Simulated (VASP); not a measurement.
# CaMn2Bi2: structure and properties in VASP, part 2 of 3

What structure and properties does rev-vdW-DF2 give CaMn2Bi2, and how near are they to the measured ones? The start is a computed cell from the Materials Project.

VASP 6.6.1, plane waves and PAW; the level of theory is named at each step.

Still holding for the runs below: The magnetic order is the lowest of the few collinear ones that converged above; longer or canted patterns were not tried.

So far, gap on the k-mesh (eV): step 3 (magnetic order: antiferromagnetic within the cell) 0.0774; step 6 (magnetic order: antiferromagnetic, q = (1/2, 1/2, 0)) 0.430; step 8 (relaxing cell and atoms (rev-vdW-DF2)) 0.0300; step 9 (second relaxation) 0.0266.

### Step 10. Single point with fields (rev-vdW-DF2)

The relaxed cell gets a fresh self-consistent run, on a basis set for its own volume, to fix the density and to check the remaining stress.

INCAR reads:

```
SYSTEM = CaMn2Bi2
PREC = Accurate
ENCUT = 400
EDIFF = 1E-06
NELM = 100
ISMEAR = 1
SIGMA = 0.2
LREAL = .FALSE.
ALGO = Normal
GGA = MK
AGGAC = 0
LUSE_VDW = .TRUE.
PARAM1 = 0.1234
PARAM2 = 0.711357
ZAB_VDW = -1.8867
LASPH = .TRUE.
NBANDS = 43
ISPIN = 2
MAGMOM = 0 4 -4 -0 0
LMAXMIX = 4
LORBIT = 11
LWAVE = .FALSE.
LCHARG = .TRUE.
ISIF = 2
LELF = .TRUE.
LVHAR = .TRUE.
```

POSCAR reads:

```
CaMn2Bi2
1.0
    4.4947922106      0.0000000000      0.0000000000
   -2.2473961053      3.8926042392      0.0000000000
    0.0000000000      0.0000000000      7.5742901065
Ca Mn Bi
1 2 2
Direct
    0.0000000000      0.0000000000      0.0000000000
    0.6666666700      0.3333333300      0.6070729352
    0.3333333300      0.6666666700      0.3929270648
    0.6666666700      0.3333333300      0.2507759583
    0.3333333300      0.6666666700      0.7492240417
```

KPOINTS reads:

```
Automatic mesh
0
Gamma
7 7 4
0 0 0
```

Potentials, in the order of the species: Ca_sv, Mn_pv and Bi_d (PBE family, release 64).

The run is started by

```bash
$ mpirun -np 8 vasp_std
```

Run time: 28 s. Hardware: 8 MPI ranks of Intel Xeon 6975P-C (Granite Rapids), shared host; peak memory 2 GiB.

With spin, VASP writes an ELF for each channel.

This step gave:

* SCF cycles: 16
* bands: 48
* pressure: 0.001998 GPa
* gap on the k-mesh: 0.02650 eV

Valence electrons inside each PAW sphere by angular momentum. Sphere charges, by row:

```tsv
atom	s (e)	p (e)	d (e)	tot (e)
Ca1	2.036	5.837	0.264	8.137
Mn2	0.275	6.192	4.993	11.46
Mn3	0.275	6.192	4.993	11.46
Bi4	1.422	1.742	9.896	13.06
Bi5	1.422	1.742	9.896	13.06
```

Spin density in the ac plane at fractional y = 0.333, with atoms of Mn and Bi within 0.2 Å of it.

Ten even steps from '_' (-0.1 e/Å³) to '@' (5.2 e/Å³), each cell a mean:
```
____________________________
____________________________
____________________________
____________________________
____________________________
____________________________
__________________..________
________________--==--..____
______________..**@@##::____
______________..==##++..____
________________..::..______
____________________________
____________________________
____________________________
____________________________
____________________________
____________________________
____________________________
____________________________
____________________________
____________________________
____________________________
____________________________
```
Columns run along a (4.5 Å), rows up along c (7.6 Å). Atoms in or near the plane, at fractional coordinates: Mn at (0.67, 0.61), Bi at (0.67, 0.25).

Valence density in the ac plane at fractional y = 0.333, with atoms of Mn and Bi within 0.2 Å of it. It is the smooth field of the valence electrons, not physical close to the nuclei.

Ten steps, logarithmic in the rise over the least value, from '_' (0 e/Å³) to '@' (15 e/Å³), each cell a mean:
```
____________________________
____________________________
__......____________________
..........__________________
............______________..
....::......................
..............::==++==::....
............::==##%%%%++::..
............::**@@@@@@**--..
__________..::++%%@@%%**::..
____________..--**##**==::..
____________....::----::..__
____________....::::::......
__________....::::----::....
..______....::--==++++--::..
..______....--++**####++--::
..______..::--**%%%%%%**==::
..______..::--**##%%%%**==::
..________..--==**##**++--::
__________..::--==++==--::..
____________....::::::::..__
________________........____
____________________________
```
Columns run along a (4.5 Å), rows up along c (7.6 Å). Atoms in or near the plane, at fractional coordinates: Mn at (0.67, 0.61), Bi at (0.67, 0.25).

Electrostatic potential energy in the ac plane at fractional y = 0.333, with atoms of Mn and Bi within 0.2 Å of it. With pseudopotentials it is smooth inside the atoms' cores, unlike the true potential.

Ten even steps from '0' (-80 eV) to '9' (3 eV), each cell a mean:
```
99999999999999
99999999999999
99999999999999
99999999999999
99999999999999
99999999999999
99999998766899
99999987444689
99999986333579
99999986433589
99999997555799
99999999878999
99999999999999
99999999888999
99999997544799
99999984100379
99999972000169
99999972000169
99999985101479
99999998545799
99999999989999
99999999999999
99999999999999
```
Columns run along a (4.5 Å; values clipped at the 3rd and 97th percentile), rows up along c (7.6 Å). Atoms in or near the plane, at fractional coordinates: Mn at (0.67, 0.61), Bi at (0.67, 0.25).

In this run the pressure is 0.00 GPa, small enough to go on.

### Step 11. Band structure (rev-vdW-DF2)

The mesh alone shows little of the dispersion and can miss band extrema, so KPOINTS_OPT adds a path through the symmetry points after the self-consistent cycle.

Edit INCAR of step 10 so:

```diff
@@ -16,5 +16,5 @@
 LASPH = .TRUE.
-NBANDS = 43
+NBANDS = 52
 ISPIN = 2
-MAGMOM = 0 4 -4 -0 0
+MAGMOM = 0 3.814 -3.814 0.002 -0.002
 LMAXMIX = 4
@@ -22,5 +22,3 @@
 LWAVE = .FALSE.
-LCHARG = .TRUE.
-ISIF = 2
-LELF = .TRUE.
-LVHAR = .TRUE.
+LCHARG = .FALSE.
+KPAR = 8
```

POSCAR is that of step 10.

KPOINTS is that of step 10.

KPOINTS_OPT reads:

```
Line mode
16
Line-mode
Reciprocal
  0.00000000   0.00000000   0.00000000 GAMMA
  0.50000000   0.00000000   0.00000000 M

  0.50000000   0.00000000   0.00000000 M
  0.33333333   0.33333333   0.00000000 K

  0.33333333   0.33333333   0.00000000 K
  0.00000000   0.00000000   0.00000000 GAMMA

  0.00000000   0.00000000   0.00000000 GAMMA
  0.00000000   0.00000000   0.50000000 A

  0.00000000   0.00000000   0.50000000 A
  0.50000000   0.00000000   0.50000000 L

  0.50000000   0.00000000   0.50000000 L
  0.33333333   0.33333333   0.50000000 H

  0.33333333   0.33333333   0.50000000 H
  0.00000000   0.00000000   0.50000000 A

  0.50000000   0.00000000   0.50000000 L
  0.50000000   0.00000000   0.00000000 M

  0.33333333   0.33333333   0.00000000 K
  0.33333333   0.33333333   0.50000000 H
```

The run is started by

```bash
$ mpirun -np 8 vasp_std
```

Run time: 2.1 min. Hardware: 8 MPI ranks; peak memory 5.3 GiB.

Spin-orbit coupling is off here; with elements this heavy it splits and shifts levels by tenths of an eV or more.

This step gave:

| Quantity | Value |
| --- | --- |
| bands | 52 |
| pressure | 0.001587 GPa |
| least gap on mesh and path | 0.02450 eV |
| least direct gap on mesh and path | 0.5153 eV |
| conduction bottom at k | 0.4, 0, 0 |
| least direct gap at k | 0.1, 0, 0 |

Both spin channels agree. Electronic bands along the path, in eV, zero at the valence-band top; v1 is the highest filled band, c1 the lowest empty one:

```tsv
point	v4	v3	v2	v1	c1	c2	c3	c4
Γ	-1.51	-0.63	0.00	0.00	0.64	0.64	0.98	1.51
0.47 of the way	-1.62	-1.59	-0.88	-0.59	0.13	0.69	0.88	1.44
M	-2.46	-1.77	-1.72	-1.21	0.03	0.58	0.63	0.68
0.47 of the way	-2.38	-2.27	-1.81	-1.47	0.20	0.53	0.62	0.78
K	-2.32	-2.17	-1.94	-1.80	0.35	0.40	0.59	0.96
0.53 of the way	-1.99	-1.64	-1.14	-0.74	0.17	0.65	0.83	1.18
Γ	-1.51	-0.63	0.00	0.00	0.64	0.64	0.98	1.51
0.53 of the way	-1.43	-1.25	-0.11	-0.11	0.71	0.71	0.82	1.90
A	-1.35	-1.35	-0.20	-0.20	0.77	0.77	0.84	1.73
0.53 of the way	-1.60	-1.53	-1.43	-0.74	0.34	0.59	0.70	1.11
L	-2.03	-1.83	-1.28	-1.16	0.21	0.50	0.66	0.79
0.53 of the way	-2.36	-2.10	-1.51	-1.29	0.26	0.38	0.67	0.89
H	-2.51	-2.27	-1.44	-1.43	0.31	0.33	0.65	0.90
0.53 of the way	-1.76	-1.48	-1.32	-1.04	0.37	0.57	0.69	1.11
A	-1.35	-1.35	-0.20	-0.20	0.77	0.77	0.84	1.73
jump to L	-2.03	-1.83	-1.28	-1.16	0.21	0.50	0.66	0.79
0.47 of the way	-2.26	-1.80	-1.45	-1.18	0.13	0.52	0.67	0.68
M	-2.46	-1.77	-1.72	-1.21	0.03	0.58	0.63	0.68
jump to K	-2.32	-2.17	-1.94	-1.80	0.35	0.40	0.59	0.96
0.53 of the way	-2.43	-2.10	-1.78	-1.59	0.34	0.45	0.52	0.98
H	-2.51	-2.27	-1.44	-1.43	0.31	0.33	0.65	0.90
```

Of the projections kept (Ca, Mn, Bi), the largest for each band there; the rest of the weight can lie on other orbitals:

```tsv
point	v4	v3	v2	v1	c1	c2	c3	c4
Γ	Mn 0.51	Mn 0.75	Mn 0.78	Mn 0.78	Mn 0.74	Mn 0.74	Bi 0.56	Mn 0.52
M	Mn 0.83	Bi 0.64	Mn 0.61	Mn 0.63	Mn 0.87	Mn 0.92	Mn 0.96	Mn 0.98
K	Mn 0.88	Mn 0.66	Mn 0.74	Mn 0.67	Mn 0.97	Mn 0.95	Mn 0.93	Mn 0.96
Γ	Mn 0.51	Mn 0.75	Mn 0.78	Mn 0.78	Mn 0.74	Mn 0.74	Bi 0.56	Mn 0.52
A	Mn 0.57	Mn 0.57	Mn 0.68	Mn 0.68	Mn 0.70	Mn 0.70	Mn 0.81	Mn 0.67
L	Bi 0.47	Bi 0.61	Mn 0.64	Mn 0.67	Mn 0.90	Mn 0.89	Mn 0.97	Mn 0.83
```

The path finds the gap of the mesh within 0.02 eV, so the mesh comes close to both band edges.

### Step 12. Density of states (rev-vdW-DF2)

A density of states needs more k-points than a total energy; ISMEAR = -5 takes tetrahedra, and LORBIT projects the states on the PAW spheres. The mesh is finer than in the run before.

Edit INCAR of step 11 so:

```diff
@@ -5,3 +5,3 @@
 NELM = 100
-ISMEAR = 1
+ISMEAR = -5
 SIGMA = 0.2
@@ -24 +24,2 @@
 KPAR = 8
+NEDOS = 2001
```

POSCAR is that of step 11.

KPOINTS reads:

```
Automatic mesh
0
Gamma
10 10 5
0 0 0
```

The run is started by

```bash
$ mpirun -np 8 vasp_std
```

Elapsed: 87 s, on 8 MPI ranks; peak memory 6.5 GiB; 11 min of CPU time.

This step gave:

* irreducible k-points: 58
* free energy (TOTEN): -14.18 eV
* Fermi energy: 5.893 eV
* pressure: 0.04222 GPa
* gap on the k-mesh: 0.02950 eV
* least direct gap on the k-mesh: 0.5165 eV

The density of states has structure finer than the step of the table below, so its rows give means over 0.5 eV, whole bins alone (the curve runs from -12.0 to 2.43 eV). Peaks (eV: height): total -10.87: 13.5, -3.32: 20.0, -3.03: 16.3, 0.65: 17.4; Mn d -3.32: 12.2, -3.03: 12.2, 0.25: 6.14, 0.65: 12.8; Bi p -4.32: 1.54, -3.32: 2.39, -3.12: 1.02, -1.54: 1.46; Ca d -1.54: 0.189, 0.65: 0.464, 1.34: 0.395, 2.33: 1.50; Mn s -4.32: 0.724, -3.32: 0.167, -2.93: 0.129, 0.65: 0.0944.

States under -12.0 eV and over 2.4 eV are left out; both spin channels agree and are summed. Density of states against energy, zero at the valence-band top; means over each step; values in states/eV/cell:

```tsv
energy (eV)	total	Mn d	Bi p	Ca d	Mn s	Mn p	Bi s
-11.5	1.47	0.00704	0.00293	7.4e-4	0.0523	0.00622	0.934
-11.0	6.48	0.0894	0.00617	0.0124	0.0561	0.0702	4.48
-10.5	0.00958	0	0	0	0	0	0
-10.0	0	0	0	0	0	0	0
-9.5	0	0	0	0	0	0	0
-9.0	0	0	0	0	0	0	0
-8.5	0	0	0	0	0	0	0
-8.0	0	0	0	0	0	0	0
-7.5	0	0	0	0	0	0	0
-7.0	0	0	0	0	0	0	0
-6.5	0	0	0	0	0	0	0
-6.0	0	0	0	0	0	0	0
-5.5	0	0	0	0	0	0	0
-5.0	0.0974	0.00869	0.0209	6.1e-4	0.0105	7.0e-4	8.9e-4
-4.5	4.05	0.488	0.853	0.0254	0.406	0.0459	0.0539
-4.0	3.51	0.892	0.668	0.0188	0.237	0.0438	0.0387
-3.5	7.58	4.31	1.000	0.0274	0.0833	0.0796	0.0200
-3.0	9.14	6.34	0.732	0.0383	0.0566	0.0981	0.0320
-2.5	4.45	2.48	0.492	0.0407	0.0612	0.0730	0.0276
-2.0	5.01	1.62	1.05	0.0967	0.0504	0.166	0.0262
-1.5	5.70	1.98	1.24	0.155	0.0349	0.170	0.0235
-1.0	3.14	1.26	0.631	0.0725	0.0120	0.0956	0.0102
-0.5	1.15	0.495	0.213	0.0327	0.00470	0.0354	0.00461
0.0	2.18	1.39	0.0555	0.0660	0.00657	0.0264	0.00355
0.5	8.80	6.26	0.238	0.238	0.0551	0.0544	0.0161
1.0	5.33	3.55	0.202	0.185	0.0429	0.0655	0.0338
1.5	3.70	2.12	0.255	0.275	0.0220	0.0503	0.0333
2.0	2.22	0.433	0.0910	0.563	0.0611	0.0301	0.0646
```

The gap on this mesh is 0.03 eV. In the top eV of the valence band the largest shares in the PAW spheres are Mn d 43 % and Bi p 19 %. The rest lies in smaller channels or between the spheres.

### Step 13. Volume scan with rev-vdW-DF2

An equation of state needs energies on both sides of the minimum, all on one mesh and cutoff.

Edit INCAR of step 12 so:

```diff
@@ -5,3 +5,3 @@
 NELM = 100
-ISMEAR = -5
+ISMEAR = 1
 SIGMA = 0.2
@@ -16,3 +16,3 @@
 LASPH = .TRUE.
-NBANDS = 52
+NBANDS = 43
 ISPIN = 2
@@ -24,2 +24,2 @@
 KPAR = 8
-NEDOS = 2001
+ISIF = 2
```

Edit POSCAR of step 12 so:

```diff
@@ -2,5 +2,5 @@
 1.0
-    4.4947922106      0.0000000000      0.0000000000
-   -2.2473961053      3.8926042392      0.0000000000
-    0.0000000000      0.0000000000      7.5742901065
+    4.4030360111      0.0000000000      0.0000000000
+   -2.2015180055      3.8131410394      0.0000000000
+    0.0000000000      0.0000000000      7.4196693717
 Ca Mn Bi
```

KPOINTS reads:

```
Automatic mesh
0
Gamma
7 7 4
0 0 0
```

The run is started by

```bash
$ mpirun -np 8 vasp_std
```

Elapsed: 61 s, on 8 MPI ranks; peak memory 4.9 GiB.

The scan keeps the cell's shape and the fractional positions fixed.

Numbers from this step:

```
bands                   : 43
irreducible k-points    : 28
free energy (TOTEN)     : -14.08 eV
energy at zero smearing : -14.09 eV
Fermi energy            : 6.400 eV
pressure                : 3.106 GPa
metallic                : yes
```

Spin moment in the PAW sphere by atom:

```tsv
atom	spin moment in the PAW sphere (μB)
Ca1	0.00
Mn2	3.68
Mn3	-3.68
Bi4	0.00
Bi5	0.00
```

Force by atom:

```tsv
atom	x (eV/Å)	y (eV/Å)	z (eV/Å)	size
Ca1	0.000	0.000	0.000	0.000
Mn2	0.000	0.000	0.018	0.018
Mn3	0.000	0.000	-0.018	0.018
Bi4	0.000	0.000	-0.202	0.202
Bi5	0.000	0.000	0.202	0.202
```

The pressure here is 3.11 GPa.

### Step 14. Volume scan with rev-vdW-DF2 (run 2)

INCAR is that of step 13.

Edit POSCAR of step 13 so:

```diff
@@ -2,5 +2,5 @@
 1.0
-    4.4030360111      0.0000000000      0.0000000000
-   -2.2015180055      3.8131410394      0.0000000000
-    0.0000000000      0.0000000000      7.4196693717
+    4.4340443286      0.0000000000      0.0000000000
+   -2.2170221643      3.8399950301      0.0000000000
+    0.0000000000      0.0000000000      7.4719222861
 Ca Mn Bi
```

KPOINTS is that of step 13.

The run is started by

```bash
$ mpirun -np 8 vasp_std
```

Run time: 72 s. Hardware: 8 MPI ranks; peak memory 5 GiB; 9.4 min of CPU time.

This step gave:

```
free energy (TOTEN)     : -14.13 eV
energy at zero smearing : -14.13 eV
Fermi energy            : 6.224 eV
pressure                : 1.966 GPa
```

Spin moment in the PAW sphere by atom:

```tsv
atom	spin moment in the PAW sphere (μB)
Ca1	0.00
Mn2	3.73
Mn3	-3.73
Bi4	0.00
Bi5	0.00
```

Force by atom:

```tsv
atom	x (eV/Å)	y (eV/Å)	z (eV/Å)	size
Ca1	0.000	0.000	0.000	0.000
Mn2	0.000	0.000	0.006	0.006
Mn3	0.000	0.000	-0.006	0.006
Bi4	0.000	0.000	-0.132	0.132
Bi5	0.000	0.000	0.132	0.132
```

The pressure falls from 3.11 to 1.97 GPa.

The run ends at a pressure of 1.97 GPa, with forces up to 0.13 eV/Å.

### Step 15. Volume scan with rev-vdW-DF2 (run 3)

INCAR is that of step 14.

Edit POSCAR of step 14 so:

```diff
@@ -2,5 +2,5 @@
 1.0
-    4.4340443286      0.0000000000      0.0000000000
-   -2.2170221643      3.8399950301      0.0000000000
-    0.0000000000      0.0000000000      7.4719222861
+    4.4646249110      0.0000000000      0.0000000000
+   -2.2323124555      3.8664785914      0.0000000000
+    0.0000000000      0.0000000000      7.5234544130
 Ca Mn Bi
```

KPOINTS is that of step 14.

The run is started by

```bash
$ mpirun -np 8 vasp_std
```

Wall time 67 s (8 MPI ranks); peak memory 5 GiB; 8.8 min of CPU time.

Spin moment in the PAW sphere by atom:

```tsv
atom	spin moment in the PAW sphere (μB)
Ca1	0.00
Mn2	3.77
Mn3	-3.77
Bi4	0.00
Bi5	0.00
```

The pressure falls from 1.97 to 0.94 GPa.

The run ends at a pressure of 0.94 GPa, with forces up to 0.067 eV/Å.

### Step 16. Volume scan with rev-vdW-DF2 (run 4)

INCAR is that of step 15.

Edit POSCAR of step 15 so:

```diff
@@ -2,5 +2,5 @@
 1.0
-    4.4646249110      0.0000000000      0.0000000000
-   -2.2323124555      3.8664785914      0.0000000000
-    0.0000000000      0.0000000000      7.5234544130
+    4.4947922106      0.0000000000      0.0000000000
+   -2.2473961053      3.8926042392      0.0000000000
+    0.0000000000      0.0000000000      7.5742901065
 Ca Mn Bi
```

KPOINTS is that of step 15.

The run is started by

```bash
$ mpirun -np 8 vasp_std
```

The job ended after 66 s (8 MPI ranks; peak memory 5.1 GiB).

Spin moment in the PAW sphere by atom:

```tsv
atom	spin moment in the PAW sphere (μB)
Ca1	0.00
Mn2	3.81
Mn3	-3.81
Bi4	0.00
Bi5	0.00
```

The pressure falls from 0.94 to 0.00 GPa.

The run ends at a pressure of 0.00 GPa, with forces up to 0.0084 eV/Å.

### Step 17. Volume scan with rev-vdW-DF2 (run 5)

INCAR is that of step 16.

Edit POSCAR of step 16 so:

```diff
@@ -2,5 +2,5 @@
 1.0
-    4.4947922106      0.0000000000      0.0000000000
-   -2.2473961053      3.8926042392      0.0000000000
-    0.0000000000      0.0000000000      7.5742901065
+    4.5245599139      0.0000000000      0.0000000000
+   -2.2622799570      3.9183838265      0.0000000000
+    0.0000000000      0.0000000000      7.6244524300
 Ca Mn Bi
```

KPOINTS is that of step 16.

The run is started by

```bash
$ mpirun -np 8 vasp_std
```

It took 76 s on 8 MPI ranks; peak memory 5.1 GiB; 9.9 min of CPU time.

The pressure falls from 0.00 to -0.84 GPa.

The run ends at a pressure of -0.84 GPa, with forces up to 0.051 eV/Å.

### Step 18. Volume scan with rev-vdW-DF2 (run 6)

INCAR is that of step 17.

Edit POSCAR of step 17 so:

```diff
@@ -2,5 +2,5 @@
 1.0
-    4.5245599139      0.0000000000      0.0000000000
-   -2.2622799570      3.9183838265      0.0000000000
-    0.0000000000      0.0000000000      7.6244524300
+    4.5539409964      0.0000000000      0.0000000000
+   -2.2769704982      3.9438285903      0.0000000000
+    0.0000000000      0.0000000000      7.6739632487
 Ca Mn Bi
```

KPOINTS is that of step 17.

The run is started by

```bash
$ mpirun -np 8 vasp_std
```

Run time: 76 s. Hardware: 8 MPI ranks; peak memory 5.1 GiB; 10 min of CPU time.

The pressure falls from -0.84 to -1.60 GPa.

The run ends at a pressure of -1.60 GPa, with forces up to 0.10 eV/Å.

(Part 2 of 3 ends here.)

[Lines on the potential files, build, host, timing and source positions are cut from VASP's logs without a mark.]

[Logs are printed without paths, hosts, clocks, repeated set-up lines and the standing remarks that a program may print on its own settings, such as how far it seeks lower states.]

[Hosts, paths, dates, database ids (printed as entryN), source tags and the programs' standing remarks are cut or masked in the printed files.]

[A measured line is paired with the nearest computed mode of its activity, which favours agreement.]

[In band tables of VASP the shares of atoms and orbitals are scaled to a sum of 1 inside the atoms' spheres.]
